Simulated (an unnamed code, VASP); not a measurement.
# Cross-check of CaF2 (Fluorite) between VASP and the unnamed code

Wanted: the spread between two codes on one cell, functional and k mesh.

Program: the unnamed code. Level of theory: plane waves, with VASP 6.6.1 beside it; zone-centre phonons at LDA. Results are calculated unless marked as measured.

## 1. Set-up

Symmetry: Fm-3m, No. 225, cubic system. The conventional cell has a = 5.462 Å, b = 5.462 Å, c = 5.462 Å, α = 90.00°, β = 90.00°, γ = 90.00°. Ca has 8 F at 2.37 Å nearest. Nearest to F lie 4 Ca at 2.37 Å. Farther neighbours and most contacts between anions are not listed.

## 2. The unnamed code: zone-centre phonons, LDA

The unnamed code runs on its default PAW (the set named soft_2) files.

Second derivatives magnify differences that forces hide, and they need a tight electronic threshold.

Contents of input.yaml:

```yaml
crystal:
  lattice:
    - [0.0, 2.731, 2.731]
    - [2.731, 0.0, 2.731]
    - [2.731, 2.731, 0.0]
  atoms:
    - { symbol: Ca, position: [0.0, 0.0, 0.0] }
    - { symbol: F, position: [0.75, 0.75, 0.75] }
    - { symbol: F, position: [0.25, 0.25, 0.25] }
hamiltonian:
  xc: lda
  pseudopotentials: { kind: paw }
kpoints:
  mp_grid: { grid: [8, 8, 8] }
scf:
  occupations: { method: fixed }
phonons:
  method: dfpt
  qpoints: [[0, 0, 0]]
  dielectric: true
  rigid_motions: translations
```

Started as:

```console
$ dft run input.yaml --threads 4 --pin off --max-ram 9216MiB --backend cpu --events-out ev --progress --plain --runs-dir out
```

Numbers of over 12 decimals in the logs are rounded to 6 here.

Output:

```text
Engine: dft, aarch64-unknown-linux-gnu
Pseudopotentials: kind: paw
Pseudopotential: Ca, paw, valence charge 10, recommended cutoff 420 eV (normal), Ca.paw
Pseudopotential: F, paw, valence charge 7, recommended cutoff 420 eV (normal), F.paw
Functional definition: SPW92
  exchange = slater_x
  correlation = pw_c
Crystal: 3 atoms, lattice volume = 40.738 Å³
Basis set: ecut = 420 eV, 821 PW (Γ), exchange–correlation on 54×54×54 points (8 copies of the dense FFT grid, shifted against one another)
Bands: 16, of which v1, the nominal top of the filled ones, is band 12 counted from 1 (11 counted from 0)
Symmetry: 48 space group operations
k-points: 95 of 512 (irreducible under 4 space group operations, time reversal used)
Non-local potential: Ca, projectors of the file, l = 0: 3, l = 1: 2, l = 2: 2
Non-local potential: F, projectors of the file, l = 0: 2, l = 1: 2, l = 2: 1
PAW form: soft (Blöchl's): semilocal exchange-correlation on the pseudo side does not see the compensation charge
PAW frozen core: Ca, regenerated for the run's functional, and the local potential with it (the file was generated under x = pbe(κ = 0.804, μ = 0.219515), c = pbe(β = 0.066725))
PAW frozen core: F, regenerated for the run's functional, and the local potential with it (the file was generated under x = pbe(κ = 0.804, μ = 0.219515), c = pbe(β = 0.066725))
PAW one-centre angular grid: Ca, 110 points (default); XC on 64 Gauss nodes
PAW one-centre angular grid: F, 110 points (default); XC on 64 Gauss nodes
Initial density: superposition of atomic densities (neutral atoms: chi_scale 0, normalization atom), corrected by the library's trained network
Initial wavefunctions: pseudopotential atomic-orbital guess
Functional: x = slater, c = lda
SCF iter   1: F=—  HF=-3366.626154 eV  |F-HF|=—  |Δ(HF+E_count)|=         —  Δρ=1.95e-2  dr2=1.12e-1  ethr=1.77e-3  ⟨swp⟩=4.4  Hψ=7581  notcnv=0  defer=87
preconditioner: auto → none  [insulator: Δε(μ)=6.639 eV  Ē_g=17.980 eV  n_scr=14 (ndim 8)  ℏωp=27.3 eV  f_vac=0.118  ε∞_Penn≈3.3]
SCF iter   2: F=—  HF=-3366.599749 eV  |F-HF|=—  |Δ(HF+E_count)|=   2.64e-2  Δρ=1.10e-2  dr2=2.41e-2  ethr=4.68e-4  ⟨swp⟩=2.0  Hψ=3449  notcnv=0  defer=165
SCF iter   3: F=—  HF=-3366.592133 eV  |F-HF|=—  |Δ(HF+E_count)|=   7.62e-3  Δρ=1.97e-3  dr2=7.84e-4  ethr=1.00e-4  ⟨swp⟩=2.0  Hψ=2362  notcnv=0  defer=179
SCF iter   4: F=—  HF=-3366.591880 eV  |F-HF|=—  |Δ(HF+E_count)|=   2.53e-4  Δρ=4.30e-4  dr2=2.04e-5  ethr=3.27e-6  ⟨swp⟩=3.0  Hψ=2723  notcnv=0  defer=183
SCF iter   5: F=—  HF=-3366.591872 eV  |F-HF|=—  |Δ(HF+E_count)|=   8.09e-6  Δρ=3.04e-5  dr2=1.36e-7  ethr=8.49e-8  ⟨swp⟩=2.0  Hψ=2082  notcnv=0  defer=98
SCF iter   6: F=—  HF=-3366.591874 eV  |F-HF|=—  |Δ(HF+E_count)|=   1.68e-6  Δρ=3.55e-6  dr2=3.55e-9  ethr=5.67e-10  ⟨swp⟩=2.0  Hψ=2648  notcnv=0  defer=2
SCF iter   7: F=-3366.591874 eV  HF=-3366.591874 eV  |F-HF|=1.18e-11  |Δ(HF+E_count)|=  9.01e-10  Δρ=2.61e-7  dr2=1.86e-11  ethr=1.00e-12  ⟨swp⟩=6.4  Hψ=10002  notcnv=0
SCF 1 converged in 7 iterations: F = -3366.591874 eV  dr2 = 1.86e-11
  greatest PAW one-centre occupation: 0.996 electrons in one spin orbital (limit 2), on the Ca atom at site 0 (counted from 0), in its partial waves of l = 0
DFPT response loops at Γ: preconditioner auto → none (the input reference at scf.mixing.eps_inf says where Resta's filter doesn't serve); β = 0.50; Broyden in place of MSR1
SCF converged after 7 iterations
Free energy (F): -3366.591874 eV
Harris-Foulkes:  -3366.591874 eV  (|F-HF|=1.18e-11)
Internal energy: -3366.591874 eV  (E = F + TS)
E sigma→0 (E₀):  -3366.591874 eV
Fermi energy:    2.890568 eV
--- Per-component energies (eV) ---
  E_band       = -193.090111
  E_kinetic    = 688.887421
  E_local      = -1787.312655  (includes V_loc(G=0)·N_el)
  E_nonlocal   = 218.033777
  E_hartree    = 630.498145
  E_xc         = -292.600252
  E_vxc        = -373.774063  (∫ρ·V_xc dr)
  E_paw        = -1191.221637  (= ΣΔE_a)
  E_vpaw       = -199.924866  (= ΣTr[D̂ρ^β])
  E_aug_tail   = 0.004021  (compensation charges beyond the density's cutoff)
  E_ewald      = -1633.390363
  E_core_change = 0.509669  (= ΣΔE_core)
  E_smearing   = -0.000000  (= −TS)
  E_closure    = 0.000000  (closes the sum)
  Σ components = -3366.591874   (vs F -3366.591874, Δ=0.00e0)
--- Band table (eV; the first three rows and the last of 95) ---
  k-point 0: bands = [... 8 lower, 0.7286, 2.6315, 2.6315, 2.6315, 9.8157, 11.9369, 11.9369, 14.0858]
  k-point 1: bands = [... 8 lower, 0.8607, 2.4406, 2.5569, 2.5569, 10.2203, 11.9698, 11.9698, 13.9331]
  k-point 2: bands = [... 8 lower, 1.1702, 2.0464, 2.3697, 2.3697, 11.1386, 12.0487, 12.0487, 13.6742]
  k-point 94: bands = [... 8 lower, 1.8264, 1.8264, 2.6045, 2.7987, 11.1072, 12.5447, 12.7422, 12.7422]
--- Phonons (Γ-DFPT): 2 representative perturbations + reference, on 95 of 512 k-points (Σ response iterations 7) ---
  k mesh reduced under 4 symmetry operations, with k and −k counted as one. Each operation leaves every solved perturbation unchanged. A smaller set is not considered because the run solves the response to a homogeneous field
  ASR residual: 1.929e-4 → 0.000e0 eV/Å²; symmetrization residual: 2.707e-6 eV/Å²
  ASR residual per site (eV/Å²): 1.93e-4 8.48e-5 8.48e-5
  Γ frequencies (cm⁻¹): 0.00 0.00 0.00 223.86 223.86 223.86 298.80 298.80 298.80
  ε∞ (high-frequency dielectric tensor):
        2.319107     0.000000    -0.000000
        0.000000     2.319107     0.000000
       -0.000000    -0.000000     2.319107
  ε⁰ (static dielectric tensor: ions relaxed, cell fixed):
        9.222665    -0.000000     0.000000
       -0.000000     9.222665    -0.000000
        0.000000    -0.000000     9.222665
  ε⁰ − ε∞ (ionic part):
        6.903558    -0.000000     0.000000
       -0.000000     6.903558    -0.000000
        0.000000    -0.000000     6.903558
  softest optical mode at Γ: 223.86 cm⁻¹; the repairs (sum rule, projections) moved no ω² at Γ by more than (1.29 cm⁻¹)²
  Born effective charges Z* (e; rows j = field, columns β = displacement):
    site 0:
         2.36358   -0.00000    0.00000
         0.00000    2.36358   -0.00000
         0.00000    0.00000    2.36358
    site 1:
        -1.18179    0.00000   -0.00000
         0.00000   -1.18179    0.00000
         0.00000   -0.00000   -1.18179
    site 2:
        -1.18179   -0.00000    0.00000
         0.00000   -1.18179    0.00000
         0.00000   -0.00000   -1.18179
  Z* charge neutrality: 1.514e-5 e pre-enforcement
  k-mesh period / interband length: 30.9 Å / 0.88 Å = 34.94 at k = (0.0000, 0.0000, 0.0000), direct gap 7.184 eV — 14 or more, which is no proof of convergence
  optical modes at Γ without the LO–TO term, one row a degenerate level:
      ω (cm⁻¹)  modes    IR ((D/Å)²/amu)
        223.86      3            19.8236
        298.80      3             0.0000
  optical modes at Γ + LO–TO along q̂ = [1.0000, 0.0000, 0.0000]:
      ω (cm⁻¹)  modes    IR ((D/Å)²/amu)
        223.86      2            13.2157
        298.80      3             0.0000
        446.42      1             6.6079
  optical modes at Γ + LO–TO along q̂ = [0.0000, 1.0000, 0.0000]:
      ω (cm⁻¹)  modes    IR ((D/Å)²/amu)
        223.86      2            13.2157
        298.80      3             0.0000
        446.42      1             6.6079
  optical modes at Γ + LO–TO along q̂ = [0.0000, 0.0000, 1.0000]:
      ω (cm⁻¹)  modes    IR ((D/Å)²/amu)
        223.86      2            13.2157
        298.80      3             0.0000
        446.42      1             6.6079
--- Phonons (arbitrary-q DFPT): 1 explicit q-point ---
  q = [0, 0, 0] (of the zone-centre solve; hermiticity 1.28e-6, symmetrization 3.55e-8): -0.00 0.00 0.00 223.86 223.86 223.86 298.80 298.80 298.80
  sum rule: each row above includes the acoustic sum rule's correction from the zone centre's row sums; it moved no ω² by more than (1.14 cm⁻¹)²
```

The job ended after 8.2 s (4 threads of Arm Neoverse V1, shared host; peak memory 0.58 GiB).

Reading the cycles: dr2 is the Hartree energy of the density residual (eV), the measure of convergence; HF is the Harris–Foulkes estimate of the energy, which meets the free energy F at convergence.

(Part 1 of 3 ends here.)

[Lines on the potential files, build, host, timing and source positions are cut from VASP's logs without a mark.]

[Logs are printed without paths, hosts, clocks, repeated set-up lines and the standing remarks that a program may print on its own settings, such as how far it seeks lower states.]

[Hosts, paths, dates, database ids (printed as entryN), source tags and the programs' standing remarks are cut or masked in the printed files.]
